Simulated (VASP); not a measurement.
# HfCuSn (P6_3mc) in VASP: further runs

Aim: see how the results for HfCuSn move with the level of theory and the settings. Levels: PBEsol, r2SCAN. Tasks: single point, relaxation of cell and atoms.

Everything below comes from runs of VASP 6.6.1. Logs are shortened: lines on timing, memory, paths and dates and some standing lists are left out, and cuts for length are marked.

### Step 1. The cell of the first run

Symmetry: P6_3mc, No. 186, hexagonal system. Conventional cell: a = 4.437 Å, b = 4.437 Å, c = 6.303 Å, α = 90.00°, β = 90.00°, γ = 120.00°. Within 3.7 Å of Hf (site symmetry 3m) lie 6 Cu at 2.83 to 3.21 Å and 6 Sn at 2.99 to 3.03 Å and 2 Hf at 3.15 Å. Cu (site symmetry 3m) has 4 Sn at 2.59 to 2.75 Å and 6 Hf at 2.83 to 3.21 Å within 3.4 Å. Sn (site symmetry 3m) has 4 Cu at 2.59 to 2.75 Å and 6 Hf at 2.99 to 3.03 Å within 3.4 Å.

### Step 2. Single point, PBEsol

INCAR reads:

```
SYSTEM = HfCuSn
PREC = Accurate
ENCUT = 520
EDIFF = 1E-6
ISMEAR = 0
SIGMA = 0.15
LREAL = .FALSE.
LASPH = .TRUE.
NELM = 80
ALGO = Normal
ISIF = 2
LWAVE = .FALSE.
LCHARG = .FALSE.
GGA = PS
NBANDS = 44
```

KPOINTS reads:

```
regular mesh
0
G
  5 5 3
  0 0 0
```

POSCAR reads:

```
HfCuSn
1.0
    4.4367063616      0.0000000000      0.0000000000
   -2.2183531808      3.8423004183      0.0000000000
    0.0000000000      0.0000000000      6.3034264660
Hf Cu Sn
2 2 2
Direct
    0.0000000000      0.0000000000      0.0010689580
    0.0000000000      0.0000000000      0.5010689580
    0.3333333333      0.6666666667      0.6936084227
    0.6666666667      0.3333333333      0.1936084227
    0.3333333333      0.6666666667      0.2571246192
    0.6666666667      0.3333333333      0.7571246192
```

Potentials or basis: VASP PAW PBE potentials, release 64 (Hf_pv, Cu, Sn_d).

Command:

```console
$ cat potpaw_PBE.64/Hf_pv/POTCAR potpaw_PBE.64/Cu/POTCAR potpaw_PBE.64/Sn_d/POTCAR > POTCAR
$ mpirun -np 1 vasp_std > vasp.out
```

OUTCAR:

```text
SYSTEM = HfCuSn
   PREC = Accurate
   ENCUT = 520
   EDIFF = 1E-6
   ISMEAR = 0
   LREAL = .FALSE.
   LASPH = .TRUE.
   NELM = 80
   ISIF = 2
   GGA = PS

 ion  position               nearest neighbor table
   1  0.000  0.000  0.001-   4 2.83   4 2.83   4 2.83   6 2.99   6 2.99   6 2.99   5 3.03   5 3.03
                             5 3.03   2 3.15   2 3.15   3 3.21   3 3.21   3 3.21
   2  0.000  0.000  0.501-   3 2.83   3 2.83   3 2.83   5 2.99   5 2.99   5 2.99   6 3.03   6 3.03
                             6 3.03   1 3.15   1 3.15   4 3.21   4 3.21   4 3.21
   3  0.333  0.667  0.694-   6 2.59   6 2.59   6 2.59   5 2.75   2 2.83   2 2.83   2 2.83   1 3.21
                             1 3.21   1 3.21
   4  0.667  0.333  0.194-   5 2.59   5 2.59   5 2.59   6 2.75   1 2.83   1 2.83   1 2.83   2 3.21
                             2 3.21   2 3.21
   5  0.333  0.667  0.257-   4 2.59   4 2.59   4 2.59   3 2.75   2 2.99   2 2.99   2 2.99   1 3.03
                             1 3.03   1 3.03
   6  0.667  0.333  0.757-   3 2.59   3 2.59   3 2.59   4 2.75   1 2.99   1 2.99   1 2.99   2 3.03
                             2 3.03   2 3.03

  LATTYP: Found a hexagonal cell.
 ALAT       =     4.4367063616
 C/A-ratio  =     1.4207445687

  Lattice vectors:

 A1 = (   4.4367063616,   0.0000000000,   0.0000000000)
 A2 = (  -2.2183531808,   3.8423004183,   0.0000000000)
 A3 = (   0.0000000000,   0.0000000000,   6.3034264660)

Analysis of symmetry for initial positions (statically):
=====================================================================
 Subroutine PRICEL returns:
 Original cell was already a primitive cell.

 Routine SETGRP: Setting up the symmetry group for a
 hexagonal supercell.

 Subroutine GETGRP returns: Found 12 space group operations
 (whereof  6 operations were pure point group operations)
 out of a pool of 24 trial point group operations.

The static configuration has the point symmetry C_3v.
 The point group associated with its full space group is C_6v.

Analysis of symmetry for dynamics (positions and initial velocities):
=====================================================================
 Subroutine PRICEL returns:
 Original cell was already a primitive cell.

 Routine SETGRP: Setting up the symmetry group for a
 hexagonal supercell.

 Subroutine GETGRP returns: Found 12 space group operations
 (whereof  6 operations were pure point group operations)
 out of a pool of 24 trial point group operations.

The dynamic configuration has the point symmetry C_3v.
 The point group associated with its full space group is C_6v.

 Subroutine INISYM returns: Found 12 space group operations
 (whereof  6 operations are pure point group operations),
 and found     1 'primitive' translations

----------------------------------------------------------------------------------------

                                     Primitive cell

  volume of cell :     107.4555

  direct lattice vectors                    reciprocal lattice vectors
     4.436706362  0.000000000  0.000000000     0.225392424  0.130130376  0.000000000
    -2.218353181  3.842300418  0.000000000     0.000000000  0.260260753  0.000000000
     0.000000000  0.000000000  6.303426466     0.000000000  0.000000000  0.158643875

  length of vectors
     4.436706362  4.436706362  6.303426466     0.260260753  0.260260753  0.158643875

  position of ions in fractional coordinates (direct lattice)
     0.000000000  0.000000000  0.001068958
     0.000000000  0.000000000  0.501068958
     0.333333333  0.666666667  0.693608423
     0.666666667  0.333333333  0.193608423
     0.333333333  0.666666667  0.257124619
     0.666666667  0.333333333  0.757124619

  ion indices of the primitive-cell ions
   primitive index   ion index
                 1           1
                 2           2
                 3           3
                 4           4
                 5           5
                 6           6

----------------------------------------------------------------------------------------

 KPOINTS: regular mesh

Automatic generation of k-mesh.
 Grid dimensions read from file:
 generate k-points for:    5    5    3

 Generating k-lattice:

  Cartesian coordinates                     Fractional coordinates (reciprocal lattice)
     0.045078485  0.026026075  0.000000000     0.200000000  0.000000000  0.000000000
     0.000000000  0.052052151  0.000000000     0.000000000  0.200000000  0.000000000
     0.000000000  0.000000000  0.052881292     0.000000000  0.000000000  0.333333333

  Length of vectors
     0.052052151  0.052052151  0.052881292

  Shift w.r.t. Gamma in fractional coordinates (k-lattice)
     0.000000000  0.000000000  0.000000000

 Subroutine IBZKPT returns following result:
 ===========================================

 Found     10 irreducible k-points:

 Following reciprocal coordinates:
            Coordinates               Weight
  0.000000  0.000000  0.000000      1.000000
[... 34 lines left out ...]
   ISYM   =      2    0-nonsym 1-usesym 2-fastsym
   POTIM  = 0.5000    time-step for ionic-motion
   TEBEG  =    0.0;   TEEND  =   0.0 temperature during run
   PSTRESS=    0.0 pullay stress
   NELECT =      70.0000    total number of electrons
   NUPDOWN=      -1.0000    fix difference up-down
   EMIN   =  10.00;   EMAX   =-10.00  energy-range for DOS
   EFERMI =   0.00;   METHOD = LEGACY
   ISMEAR =     0;   SIGMA  =   0.15  broadening in eV -4-tet -1-fermi 0-gaus
   EFERMI_NEDOS =   21; number of points for ismear=-14 and -15
   IALGO  =     38    algorithm
   IMIX   =      4    mixing-type and parameters
     AMIX     =   0.40;   BMIX     =  1.00
     AMIX_MAG =   1.60;   BMIX_MAG =  1.00
  volume/ion in A,a.u.               =      17.91       120.86
  Fermi-wavevector in a.u.,A,eV,Ry     =   1.419160  2.681823 27.402329  2.014014
  Thomas-Fermi vector in A             =   2.540209
   LORBIT       =      0    0 simple, 1 ext, 2 COOP (PROOUT), +10 PAW based schemes
   GGA     = PS    functional components
   LHFCALC =     F    Hartree Fock is set to
   AEXX    =    0.0000 exact exchange contribution
   IVDW    =     0    specifies the selected vdW correction
   LEPSILON=     F    determine dielectric tensor
   LRPA    =     F    only Hartree local field effects (RPA)
 non-spin polarized calculation
 Gauss-broadening in eV      SIGMA  =   0.15
  energy-cutoff  :      520.00
  volume of cell :      107.46
 maximum number of plane-waves:      2908
 NGX is ok and might be reduce to    36
   NGX = 17   NGY = 17   NGZ = 23

 number of electron      69.9999984 magnetization

 Free energy of the ion-electron system (eV)
  ---------------------------------------------------
  ext. energy  EPLUGINS =         0.00000000
  ---------------------------------------------------
  free energy    TOTEN  =       -40.13183768 eV

  energy without entropy =      -40.12602854  energy(sigma->0) =      -40.12893311

 E-fermi :   8.4245     XC(G=0): -11.9769

 val. band max:        8.2835962680   @ k =   0.0000   0.0000   0.3333
 cond. band min:       8.7541312362   @ k =   0.2000   0.0000   0.3333
 fundamental gap:      0.4705349682
 Fermi energy:         8.4245231701

 k-point     1 :       0.0000    0.0000    0.0000
  band No.  band energies     occupation
      1     -22.8655      2.00000
      2     -22.8655      2.00000
      3     -22.8141      2.00000
      4     -22.8141      2.00000
      5     -22.8133      2.00000
      6     -22.3597      2.00000
[... 36 lines left out ...]
     43      11.8487      0.00000
     44      11.8487      0.00000

 k-point     2 :       0.2000    0.0000    0.0000
  band No.  band energies     occupation
      1     -22.8728      2.00000
      2     -22.8667      2.00000
      3     -22.8196      2.00000
      4     -22.8161      2.00000
      5     -22.8116      2.00000
      6     -22.3598      2.00000
[... 36 lines left out ...]
     43      12.1230      0.00000
     44      12.3704      0.00000

 k-point     3 :       0.4000    0.0000    0.0000
  band No.  band energies     occupation
      1     -22.8846      2.00000
      2     -22.8686      2.00000
      3     -22.8284      2.00000
      4     -22.8194      2.00000
      5     -22.8089      2.00000
      6     -22.3599      2.00000
[... 318 lines left out ...]
     43      12.1817      0.00000
     44      12.6676      0.00000

 k-point    10 :       0.4000    0.2000    0.3333
  band No.  band energies     occupation
      1     -22.8700      2.00000
      2     -22.8612      2.00000
      3     -22.8423      2.00000
      4     -22.8357      2.00000
      5     -22.6993      2.00000
      6     -22.4753      2.00000
[... 36 lines left out ...]
     43      11.7833      0.00000
     44      12.8518      0.00000

------------------------ aborting loop because EDIFF is reached ----------------------------------------

  FORCE on cell =-STRESS in cart. coord.  units (eV):
  Direction    XX          YY          ZZ          XY          YZ          ZX
  --------------------------------------------------------------------------------------
  -------------------------------------------------------------------------------------
  Total       -0.0863697     -0.0863697     -0.1369362      0.0000000      0.0000000      0.0000000
  in kB       -1.2877844     -1.2877844     -2.0417383      0.0000000      0.0000000      0.0000000
  external PRESSURE =      -1.5391024 kB  Pullay stress =       0.0000000 kB

 VOLUME and BASIS-vectors are now :
 -----------------------------------------------------------------------------
  energy-cutoff  :      520.00
  volume of cell :      107.46
      direct lattice vectors                 reciprocal lattice vectors
     4.436706362  0.000000000  0.000000000     0.225392424  0.130130376  0.000000000
    -2.218353181  3.842300418  0.000000000     0.000000000  0.260260753  0.000000000
     0.000000000  0.000000000  6.303426466     0.000000000  0.000000000  0.158643875

 POSITION                                       TOTAL-FORCE (eV/Angst)
 -----------------------------------------------------------------------------------
      0.00000      0.00000      0.00674         0.000000     -0.000000      0.002847
      0.00000      0.00000      3.15845        -0.000000     -0.000000      0.002847
     -0.00000      2.56153      4.37211         0.000000      0.000000      0.002072
      2.21835      1.28077      1.22040        -0.000000      0.000000      0.002072
     -0.00000      2.56153      1.62077        -0.000000     -0.000000     -0.004919
      2.21835      1.28077      4.77248        -0.000000     -0.000000     -0.004919
 -----------------------------------------------------------------------------------
    total drift:                                0.000000      0.000001      0.000533

  FREE ENERGIE OF THE ION-ELECTRON SYSTEM (eV)
  ---------------------------------------------------
  free  energy   TOTEN  =       -40.1318376801 eV

  energy  without entropy=      -40.1260285412  energy(sigma->0) =      -40.12893311
```

It took 70 s on 1 thread of Oxide Virtual Turin-like, shared host; peak memory 0.22 GiB.

What came out:

| Property | Result |
| --- | --- |
| Free energy | -40.1318 eV |
| Pressure | -0.2 GPa |
| Largest force | 0.005 eV/Å |
| Band gap on the k mesh | zero (bands 35 and 36 overlap by 0.81 eV) |

Forces in eV/Å, atoms in the order of the input:
```
Hf   0.000  0.000  0.003
Hf   0.000  0.000  0.003
Cu   0.000  0.000  0.002
Cu   0.000  0.000  0.002
Sn   0.000  0.000 -0.005
Sn   0.000  0.000 -0.005
```

Stress tensor (GPa, compression positive):
```
-0.13  0.00  0.00
 0.00 -0.13  0.00
 0.00  0.00 -0.20
```

Levels at points of the mesh, in eV from the Fermi level:
```csv
k point,band 31,band 32,band 33,band 34,band 35,band 36,band 37,band 38,band 39,band 40
"(0.00, 0.00, 0.00)",-2.51,-1.38,-0.54,-0.54,0.67,0.67,0.76,1.44,1.44,2.11
```

Caveat: the PAW data sets were made with another functional, which shifts forces and pressure a little; spin-orbit coupling is left out, which moves the levels of the heavy elements.

### Step 3. Relaxation of cell and atoms, PBEsol

This run uses another cell than the first one, of 18.31 Å³/atom.

INCAR reads:

```
SYSTEM = HfCuSn
PREC = Accurate
ENCUT = 600
EDIFF = 1E-6
ISMEAR = 0
SIGMA = 0.15
LREAL = .False.
LASPH = .True.
NELM = 80
ALGO = Normal
ISIF = 3
LWAVE = .False.
LCHARG = .False.
GGA = PS
IBRION = 2
NSW = 60
EDIFFG = -0.02
```

KPOINTS reads:

```
regular mesh
0
Gamma
  5 5 3
  0 0 0
```

POSCAR reads:

```
HfCuSn
1.0
    4.4475480000      0.0000000000      0.0000000000
   -2.2237740000      3.8516900000      0.0000000000
    0.0000000000      0.0000000000      6.4124100000
Hf Cu Sn
2 2 2
Direct
    0.0000000000      0.0000000000      0.0049230000
    0.0000000000      0.0000000000      0.5049230000
    0.3333333333      0.6666666667      0.6865330000
    0.6666666667      0.3333333333      0.1865330000
    0.3333333333      0.6666666667      0.2603460000
    0.6666666667      0.3333333333      0.7603460000
```

Potentials or basis: VASP PAW PBE potentials, release 64 (Hf_pv, Cu, Sn_d).

Command:

```console
$ cat potpaw_PBE.64/Hf_pv/POTCAR potpaw_PBE.64/Cu/POTCAR potpaw_PBE.64/Sn_d/POTCAR > POTCAR
$ mpirun -np 1 vasp_std > vasp.out
```

It took 7.3 min on 1 thread of Oxide Virtual Turin-like, shared host; peak memory 0.25 GiB.

It converged, with:

| Quantity | Value |
| --- | --- |
| Free energy | -40.1334 eV |
| Relaxed volume | 17.89 Å³/atom |
| Relaxed cell | a = 4.438 Å, b = 4.438 Å, c = 6.293 Å, α = 90.00°, β = 90.00°, γ = 120.00° |
| Space group after relaxing (to 0.1 Å) | P6_3mc (No. 186) |
| Energy gained by relaxing | 4.2 meV/atom |
| Ionic steps | 9 |
| Pressure after relaxing | 0.0 GPa |
| Largest force after relaxing | 0.012 eV/Å |
| Band gap on the k mesh | zero (bands 35 and 36 overlap by 0.82 eV) |

Forces in eV/Å, atoms in the order of the input:
```
Hf   0.000  0.000 -0.012
Hf   0.000  0.000 -0.012
Cu   0.000  0.000  0.006
Cu   0.000  0.000  0.006
Sn   0.000  0.000  0.006
Sn   0.000  0.000  0.006
```

Stress tensor (GPa, compression positive):
```
-0.02  0.00  0.00
 0.00 -0.02  0.00
 0.00  0.00  0.10
```

Step by step:
| step | energy change (eV) | largest force (eV/Å) | pressure (GPa) | volume (Å³) |
| --- | --- | --- | --- | --- |
| 1 | 0.0000 | 0.0492 | -2.31 | 109.85 |
| 2 | -0.0008 | 0.1562 | 2.63 | 105.70 |
| 3 | -0.0164 | 0.1027 | 0.09 | 107.71 |
| 4 | -0.0187 | 0.0997 | 0.02 | 107.68 |
| 5 | -0.0211 | 0.0946 | 0.03 | 107.57 |
| 6 | -0.0227 | 0.0711 | -0.09 | 107.57 |
| 7 | -0.0248 | 0.0115 | -0.33 | 107.57 |
| 8 | -0.0248 | 0.0130 | 0.41 | 107.01 |
| 9 | -0.0251 | 0.0118 | 0.02 | 107.32 |

Final structure:
```
Hf Cu Sn
1.0
     4.43756    0.00000    0.00000
    -2.21878    3.84304    0.00000
     0.00000    0.00000    6.29293
Hf Cu Sn
2 2 2
Cartesian
  0.0000 0.0000 0.0074
  0.0000 0.0000 3.1539
  0.0000 2.5620 4.3663
  2.2188 1.2810 1.2198
  0.0000 2.5620 1.6159
  2.2188 1.2810 4.7623
```

Levels at points of the mesh, in eV from the Fermi level:
| k point | band 31 | band 32 | band 33 | band 34 | band 35 | band 36 | band 37 | band 38 | band 39 | band 40 |
| --- | --- | --- | --- | --- | --- | --- | --- | --- | --- | --- |
| (0.00, 0.00, 0.00) | -2.51 | -1.38 | -0.55 | -0.55 | 0.68 | 0.68 | 0.75 | 1.45 | 1.45 | 2.11 |

Caveat: the PAW data sets were made with another functional, which shifts forces and pressure a little; spin-orbit coupling is left out, which moves the levels of the heavy elements.

### Step 4. Single point, r2SCAN

POSCAR reads:

```
HfCuSn
1.0
    4.4367063616      0.0000000000      0.0000000000
   -2.2183531808      3.8423004183      0.0000000000
    0.0000000000      0.0000000000      6.3034264660
Hf Cu Sn
2 2 2
Direct
    0.0000000000      0.0000000000      0.0010689580
    0.0000000000      0.0000000000      0.5010689580
    0.3333333333      0.6666666667      0.6936084227
    0.6666666667      0.3333333333      0.1936084227
    0.3333333333      0.6666666667      0.2571246192
    0.6666666667      0.3333333333      0.7571246192
```

INCAR.step1 reads:

```
SYSTEM = HfCuSn
ALGO = Normal ; EDIFF = 1E-4
ENCUT = 520 ; GGA = PE
ISMEAR = 0 ; LASPH = .TRUE.
LCHARG = .FALSE. ; LREAL = .FALSE.
LWAVE = .TRUE. ; NBANDS = 44
NELM = 80 ; PREC = Accurate
SIGMA = 0.15
```

INCAR.step2 reads:

```
SYSTEM = HfCuSn
ALGO = Normal ; EDIFF = 1E-6
ENCUT = 520 ; ISIF = 2
ISMEAR = 0 ; ISTART = 1
LASPH = .TRUE. ; LCHARG = .FALSE.
LMIXTAU = .TRUE. ; LREAL = .FALSE.
LWAVE = .FALSE. ; METAGGA = R2SCAN
NBANDS = 44 ; NELM = 80
PREC = Accurate ; SIGMA = 0.15
```

KPOINTS reads:

```
k-points
0
G
  7 7 4
  0 0 0
```

Command:

```console
$ cat potpaw_PBE.64/Hf_pv/POTCAR potpaw_PBE.64/Cu/POTCAR potpaw_PBE.64/Sn_d/POTCAR > POTCAR
$ cp INCAR.step1 INCAR
$ mpirun -np 1 vasp_std > vasp.out
$ cp INCAR.step2 INCAR
$ mpirun -np 1 vasp_std > vasp.out
```

Run time: 8 min. Hardware: 1 thread of Oxide Virtual Turin-like, shared host; peak memory 0.28 GiB.

Results (log left out):

```yaml
Free_energy: -163.1724 eV
Pressure: 2.5 GPa
Largest_force: 0.012 eV/Å
Band_gap_on_the_k_mesh: zero (bands 35 and 36 overlap by 1.07 eV)
```

Forces on the atoms (eV/Å):
```
Hf   0.000  0.000 -0.005
Hf   0.000  0.000 -0.005
Cu   0.000  0.000  0.012
Cu   0.000  0.000  0.012
Sn   0.000  0.000 -0.007
Sn   0.000  0.000 -0.007
```

Stress tensor (GPa, compression positive):
```
1.78 0.00 0.00
0.00 1.78 0.00
0.00 0.00 3.90
```

Levels at points of the mesh, in eV from the Fermi level:
```tsv
k point	band 31	band 32	band 33	band 34	band 35	band 36	band 37	band 38	band 39	band 40
(0.00, 0.00, 0.00)	-2.64	-1.53	-0.58	-0.58	0.73	0.73	0.91	1.45	1.45	2.18
(0.00, 0.00, 0.50)	-1.55	-1.55	-1.55	-1.55	0.37	0.37	0.37	0.37	0.77	0.77
```

Caveat: the PAW data sets were made with another functional, which shifts forces and pressure a little; spin-orbit coupling is left out, which moves the levels of the heavy elements.

### Step 5. Summary

```csv
task,level,cell,k mesh,cutoff (eV),gap on the mesh (eV),pressure (GPa),largest force (eV/Å)
single point,PBEsol,"a = 4.437, b = 4.437, c = 6.303 Å, angles 90.0, 90.0, 120.0°, 6 atoms, atomic positions A",5 × 5 × 3,520,none,-0.2,-
relaxation of cell and atoms,PBEsol,"relaxed from a = 4.448, b = 4.448, c = 6.412 Å, angles 90.0, 90.0, 120.0°, 6 atoms, atomic positions B",5 × 5 × 3,600,none,0.0,0.01
single point,r2SCAN,"a = 4.437, b = 4.437, c = 6.303 Å, angles 90.0, 90.0, 120.0°, 6 atoms, atomic positions A",7 × 7 × 4,520,none,2.5,0.01
```

Alike in all rows: potentials or basis VASP PAW PBE potentials, release 64 (Hf_pv, Cu, Sn_d); no spin polarisation; smearing gaussian 0.15 eV.

Caveats: the PAW data sets were made with another functional, which shifts forces and pressure a little; spin-orbit coupling is left out, which moves the levels of the heavy elements.

Total energies depend on the potentials used, so only differences within one code and one set of settings carry meaning.

The gap in the log of VASP goes by the Fermi energy; the results here count the filled bands.